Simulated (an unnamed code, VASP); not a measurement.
# BaTe: VASP beside the unnamed code

Aim: how closely do two programs agree when they are given the same cell, functional and k mesh? The cell is taken from a series of VASP runs on this material, whose earlier steps may have relaxed, scaled or displaced it; both programs get it as it stands. Other levels of theory on this material are compared in a session of their own.

Program: the unnamed code. Level of theory: plane waves, with VASP 6.6.1 beside it; band structure at r2SCAN, spin-orbit coupling. Results are calculated unless marked as measured.

**1. Set-up**

It takes space group Fm-3m (No. 225, cubic). The conventional cell has a = 6.986 Å, b = 6.986 Å, c = 6.986 Å, α = 90.00°, β = 90.00°, γ = 90.00°. Ba has 6 Te at 3.49 Å nearest. Nearest to Te lie 6 Ba at 3.49 Å. Farther neighbours and most contacts between anions are not listed.

Structure file:

```cif
data_structure
_symmetry_space_group_name_H-M 'Fm-3m'
_symmetry_Int_Tables_number 225
_cell_length_a 6.9860
_cell_length_b 6.9860
_cell_length_c 6.9860
_cell_angle_alpha 90.000
_cell_angle_beta 90.000
_cell_angle_gamma 90.000
_cell_volume 340.95
loop_
_atom_site_label
_atom_site_type_symbol
_atom_site_symmetry_multiplicity
_atom_site_Wyckoff_symbol
_atom_site_fract_x
_atom_site_fract_y
_atom_site_fract_z
_atom_site_occupancy
Ba1 Ba 4 a 0.00000 0.00000 0.00000 1
Te1 Te 4 b 0.50000 0.00000 0.00000 1
```

**2. VASP: band structure, r2SCAN, spin-orbit coupling**

Levels along a path test the potential and the projectors away from the mesh points.

Lines of VASP's logs that name or quote its potential files are left out.

Contents of INCAR:

```
SYSTEM = BaTe
PREC = Accurate
ENCUT = 350
EDIFF = 1E-06
NELM = 100
ISMEAR = 0
SIGMA = 0.03
LREAL = .FALSE.
ALGO = Normal
METAGGA = R2SCAN
LASPH = .TRUE.
LNONCOLLINEAR = .TRUE.
MAGMOM = 0 0 0 0 0 0
NBANDS = 28
GGA_COMPAT = .FALSE.
LSORBIT = .TRUE.
LORBIT = 11
LWAVE = .FALSE.
LCHARG = .FALSE.
KPAR = 4
```

Contents of POSCAR:

```
BaTe
1.0
    0.0000000000      3.4930000000      3.4930000000
    3.4930000000      0.0000000000      3.4930000000
    3.4930000000      3.4930000000      0.0000000000
Ba Te
1 1
Direct
    0.0000000000      0.0000000000      0.0000000000
    0.5000000000      0.5000000000      0.5000000000
```

Contents of KPOINTS:

```
Automatic mesh
0
Gamma
6 6 6
0 0 0
```

Contents of KPOINTS_OPT:

```
Line mode
10
Line-mode
Reciprocal
  0.00000000   0.00000000   0.00000000 GAMMA
  0.50000000   0.00000000   0.50000000 X

  0.50000000   0.00000000   0.50000000 X
  0.50000000   0.25000000   0.75000000 W

  0.50000000   0.25000000   0.75000000 W
  0.37500000   0.37500000   0.75000000 K

  0.37500000   0.37500000   0.75000000 K
  0.00000000   0.00000000   0.00000000 GAMMA

  0.00000000   0.00000000   0.00000000 GAMMA
  0.50000000   0.50000000   0.50000000 L

  0.50000000   0.50000000   0.50000000 L
  0.62500000   0.25000000   0.62500000 U

  0.62500000   0.25000000   0.62500000 U
  0.50000000   0.25000000   0.75000000 W

  0.50000000   0.25000000   0.75000000 W
  0.50000000   0.50000000   0.50000000 L

  0.50000000   0.50000000   0.50000000 L
  0.37500000   0.37500000   0.75000000 K

  0.62500000   0.25000000   0.62500000 U
  0.50000000   0.00000000   0.50000000 X
```

Potentials, in the order of the species: Ba_sv and Te (PBE family, release 64).

Launch:

```console
mpirun -np 4 vasp_ncl
```

Numbers of over 12 decimals in the logs are rounded to 6 here.

The program printed:

```text
[banner, memory and clock lines left out]
running    4 mpi-ranks, on    1 nodes
 distrk:  each k-point on    1 cores,    4 groups
 distr:  one band on    1 cores,    1 groups

 POSCAR found type information on POSCAR BaTe
 POSCAR found :  2 types and       2 ions
|                                                                             |
|               ----> ADVICE to this user running VASP <----                  |
|                                                                             |
|     You enforced a specific xc type in the INCAR file but a different       |
|     [... a line on the potential file left out ...]
|     I HOPE YOU KNOW WHAT YOU ARE DOING!                                     |
|                                                                             |

 LDA part: xc-table for (None), standard interpolation
 POSCAR, INCAR and KPOINTS ok, starting setup
 FFT: planning ... GRIDC
 FFT: planning ... GRID_SOFT
 FFT: planning ... GRID
 WAVECAR not read
 entering main loop
       N       E                     dE             d eps       ncg     rms          rms(c)
DAV:   1     0.286249315935E+02    0.28625E+02   -0.50777E+03   896   0.717E+02
DAV:   2    -0.541730090389E+02   -0.82798E+02   -0.78324E+02  1184   0.163E+02
DAV:   3    -0.594985971486E+02   -0.53256E+01   -0.52863E+01  1236   0.425E+01
DAV:   4    -0.596891156650E+02   -0.19052E+00   -0.19021E+00  1312   0.712E+00
DAV:   5    -0.596912561038E+02   -0.21404E-02   -0.21402E-02  1128   0.712E-01    0.479E+00
DAV:   6    -0.562882781356E+02    0.34030E+01   -0.11467E+00  1160   0.644E+00    0.335E+00
DAV:   7    -0.562717879373E+02    0.16490E-01   -0.24711E-01  1068   0.260E+00    0.207E+00
DAV:   8    -0.562864211058E+02   -0.14633E-01   -0.42665E-02  1100   0.111E+00    0.997E-01
DAV:   9    -0.562820973120E+02    0.43238E-02   -0.12077E-02  1016   0.530E-01    0.616E-01
DAV:  10    -0.562831745713E+02   -0.10773E-02   -0.23459E-03   920   0.330E-01    0.154E-01
DAV:  11    -0.562831698753E+02    0.46960E-05   -0.72988E-05  1084   0.617E-02    0.436E-02
DAV:  12    -0.562832094271E+02   -0.39552E-04   -0.49296E-05   924   0.591E-02    0.824E-03
DAV:  13    -0.562832097425E+02   -0.31537E-06   -0.71667E-07   920   0.638E-03
   1 F= -.56283210E+02 E0= -.56283210E+02  d E =-.242291E-15  mag=    -0.0000    -0.0000    -0.0000
 Start KPOINTS_OPT (optional k-point list driver)
k-point batch [1-16\100]
       N       E                     dE             ncg
DAV:   1    -0.442187496926E+03   -0.43254E+04      896
DAV:   2    -0.183695862818E+04   -0.13948E+04     1200
DAV:   3    -0.192799374934E+04   -0.91035E+02     1160
DAV:   4    -0.193064075820E+04   -0.26470E+01     1316
DAV:   5    -0.193066588782E+04   -0.25130E-01     1068
DAV:   6    -0.193066673288E+04   -0.84506E-03     1252
DAV:   7    -0.193066674842E+04   -0.15538E-04     1004
DAV:   8    -0.193066674912E+04   -0.70451E-06      816
[...]
k-point batch [97-100\100]
       N       E                     dE             ncg
DAV:   1     0.421332558060E+04   -0.16611E+04      224
DAV:   2     0.389408362719E+04   -0.31924E+03      320
DAV:   3     0.387490838832E+04   -0.19175E+02      288
DAV:   4     0.387452493192E+04   -0.38346E+00      340
DAV:   5     0.387452167361E+04   -0.32583E-02      276
DAV:   6     0.387452156216E+04   -0.11145E-03      324
DAV:   7     0.387452156008E+04   -0.20833E-05      252
DAV:   8     0.387452155998E+04   -0.10242E-06      220
```

Parts of OUTCAR (step 2):

```text
ion  position               nearest neighbor table
   1  0.000  0.000  0.000-   2 3.49   2 3.49   2 3.49   2 3.49   2 3.49   2 3.49
   2  0.500  0.500  0.500-   1 3.49   1 3.49   1 3.49   1 3.49   1 3.49   1 3.49

  LATTYP: Found a face centered cubic cell.
 ALAT       =     6.9860000000

 Subroutine GETGRP returns: Found 48 space group operations
 (whereof 48 operations were pure point group operations)

The static configuration has the point symmetry O_h .

 Found     16 irreducible k-points:

   k-points           NKPTS =     16   k-points in BZ     NKDIM =     16   number of bands    NBANDS=     28

   dimension x,y,z NGX =    30 NGY =   30 NGZ =   30
   dimension x,y,z NGXF=    60 NGYF=   60 NGZF=   60

   ENCUT  =  350.0 eV  25.72 Ry    5.07 a.u.   7.54  7.54  7.54*2*pi/ulx,y,z

   NELECT =      16.0000    total number of electrons

 k-points in reciprocal lattice and weights: Automatic mesh
   0.00000000  0.00000000  0.00000000       0.005
   0.16666667  0.00000000  0.00000000       0.037
   0.33333333  0.00000000  0.00000000       0.037
   0.50000000  0.00000000  0.00000000       0.019
   0.16666667  0.16666667  0.00000000       0.028
   0.33333333  0.16666667  0.00000000       0.111
   0.50000000  0.16666667  0.00000000       0.111
  -0.33333333  0.16666667  0.00000000       0.111
  -0.16666667  0.16666667  0.00000000       0.056
[...]
-0.33333333  0.33333333  0.16666667       0.111
  -0.33333333  0.50000000  0.16666667       0.056

 average (electrostatic) potential at core
       1 -42.0426       2 -95.1162

 E-fermi :   2.5285

 k-point     1 :       0.0000    0.0000    0.0000
  band No.  band energies     occupation
    ...
     12       1.5429      1.00000
     13       2.3720      1.00000
     14       2.3720      1.00000
     15       2.3720      1.00000
     16       2.3720      1.00000
     17       5.4142      0.00000
     18       5.4142      0.00000
     19       5.4142      0.00000
     20       5.4142      0.00000
     21       5.4838      0.00000
    ...

 k-point     2 :       0.1667    0.0000    0.0000
  band No.  band energies     occupation
    ...
     12       1.0722      1.00000
     13       1.7277      1.00000
     14       1.7277      1.00000
     15       1.9605      1.00000
     16       1.9605      1.00000
     17       5.5097      0.00000
     18       5.5097      0.00000
     19       5.7791      0.00000
     20       5.7791      0.00000
     21       5.8088      0.00000
    ...

 k-point     3 :       0.3333    0.0000    0.0000
  band No.  band energies     occupation
    ...
     12       0.1942      1.00000
     13       1.0518      1.00000
     14       1.0518      1.00000
     15       1.3789      1.00000
     16       1.3789      1.00000
     17       5.9522      0.00000
     18       5.9522      0.00000
     19       6.6968      0.00000
     20       6.6968      0.00000
     21       6.7088      0.00000
    ...

  Total        0.7677740      0.7677740      0.7677740     -0.0000000      0.0000000      0.0000000
  in kB       14.4317243     14.4317243     14.4317243     -0.0000000      0.0000000      0.0000000
  external PRESSURE =      14.4317243 kB  Pullay stress =       0.0000000 kB

  energy-cutoff  :      350.00
  volume of cell :       85.24
      direct lattice vectors                 reciprocal lattice vectors
     0.000000000  3.493000000  3.493000000    -0.143143430  0.143143430  0.143143430
     3.493000000  0.000000000  3.493000000     0.143143430 -0.143143430  0.143143430
     3.493000000  3.493000000  0.000000000     0.143143430  0.143143430 -0.143143430

 POSITION                                       TOTAL-FORCE (eV/Angst)
 -----------------------------------------------------------------------------------
      0.00000      0.00000      0.00000        -0.000000      0.000000     -0.000000
      3.49300      3.49300      3.49300         0.000000      0.000000      0.000000
 -----------------------------------------------------------------------------------
    total drift:                                0.000000      0.000000      0.000000

  FREE ENERGIE OF THE ION-ELECTRON SYSTEM (eV)
  ---------------------------------------------------
  free  energy   TOTEN  =       -56.2832097425 eV

  energy  without entropy=      -56.2832097425  energy(sigma->0) =      -56.28320974

 Spin-Orbit-Coupling matrix elements
 Ion:    1  E_soc:     -0.3716651
 Ion:    2  E_soc:     -0.1744666

 total charge
# of ion       s       p       d       tot
------------------------------------------
    1        2.018   5.624   0.250   7.892
    2        1.345   2.188   0.003   3.536
--------------------------------------------------
tot          3.363   7.812   0.253  11.428

 magnetization (x)
# of ion       s       p       d       tot
------------------------------------------
    1       -0.000   0.000   0.000  -0.000
    2        0.000   0.000  -0.000   0.000
--------------------------------------------------
tot         -0.000   0.000  -0.000  -0.000

 magnetization (y)
# of ion       s       p       d       tot
------------------------------------------
    1        0.000   0.000  -0.000   0.000
    2       -0.000   0.000  -0.000  -0.000
--------------------------------------------------
tot          0.000   0.000  -0.000   0.000

 magnetization (z)
# of ion       s       p       d       tot
------------------------------------------
    1       -0.000   0.000  -0.000  -0.000
    2       -0.000   0.000   0.000  -0.000
--------------------------------------------------
tot         -0.000   0.000  -0.000  -0.000

[... 3 further parts left out ...]
```

The run ends at a pressure of 1.44 GPa.

(Continued in part 2 of 2.)

[Lines on the potential files, build, host, timing and source positions are cut from VASP's logs without a mark.]

[Logs are printed without paths, hosts, clocks, repeated set-up lines and the standing remarks that a program may print on its own settings, such as how far it seeks lower states.]

[Hosts, paths, dates, database ids (printed as entryN), source tags and the programs' standing remarks are cut or masked in the printed files.]
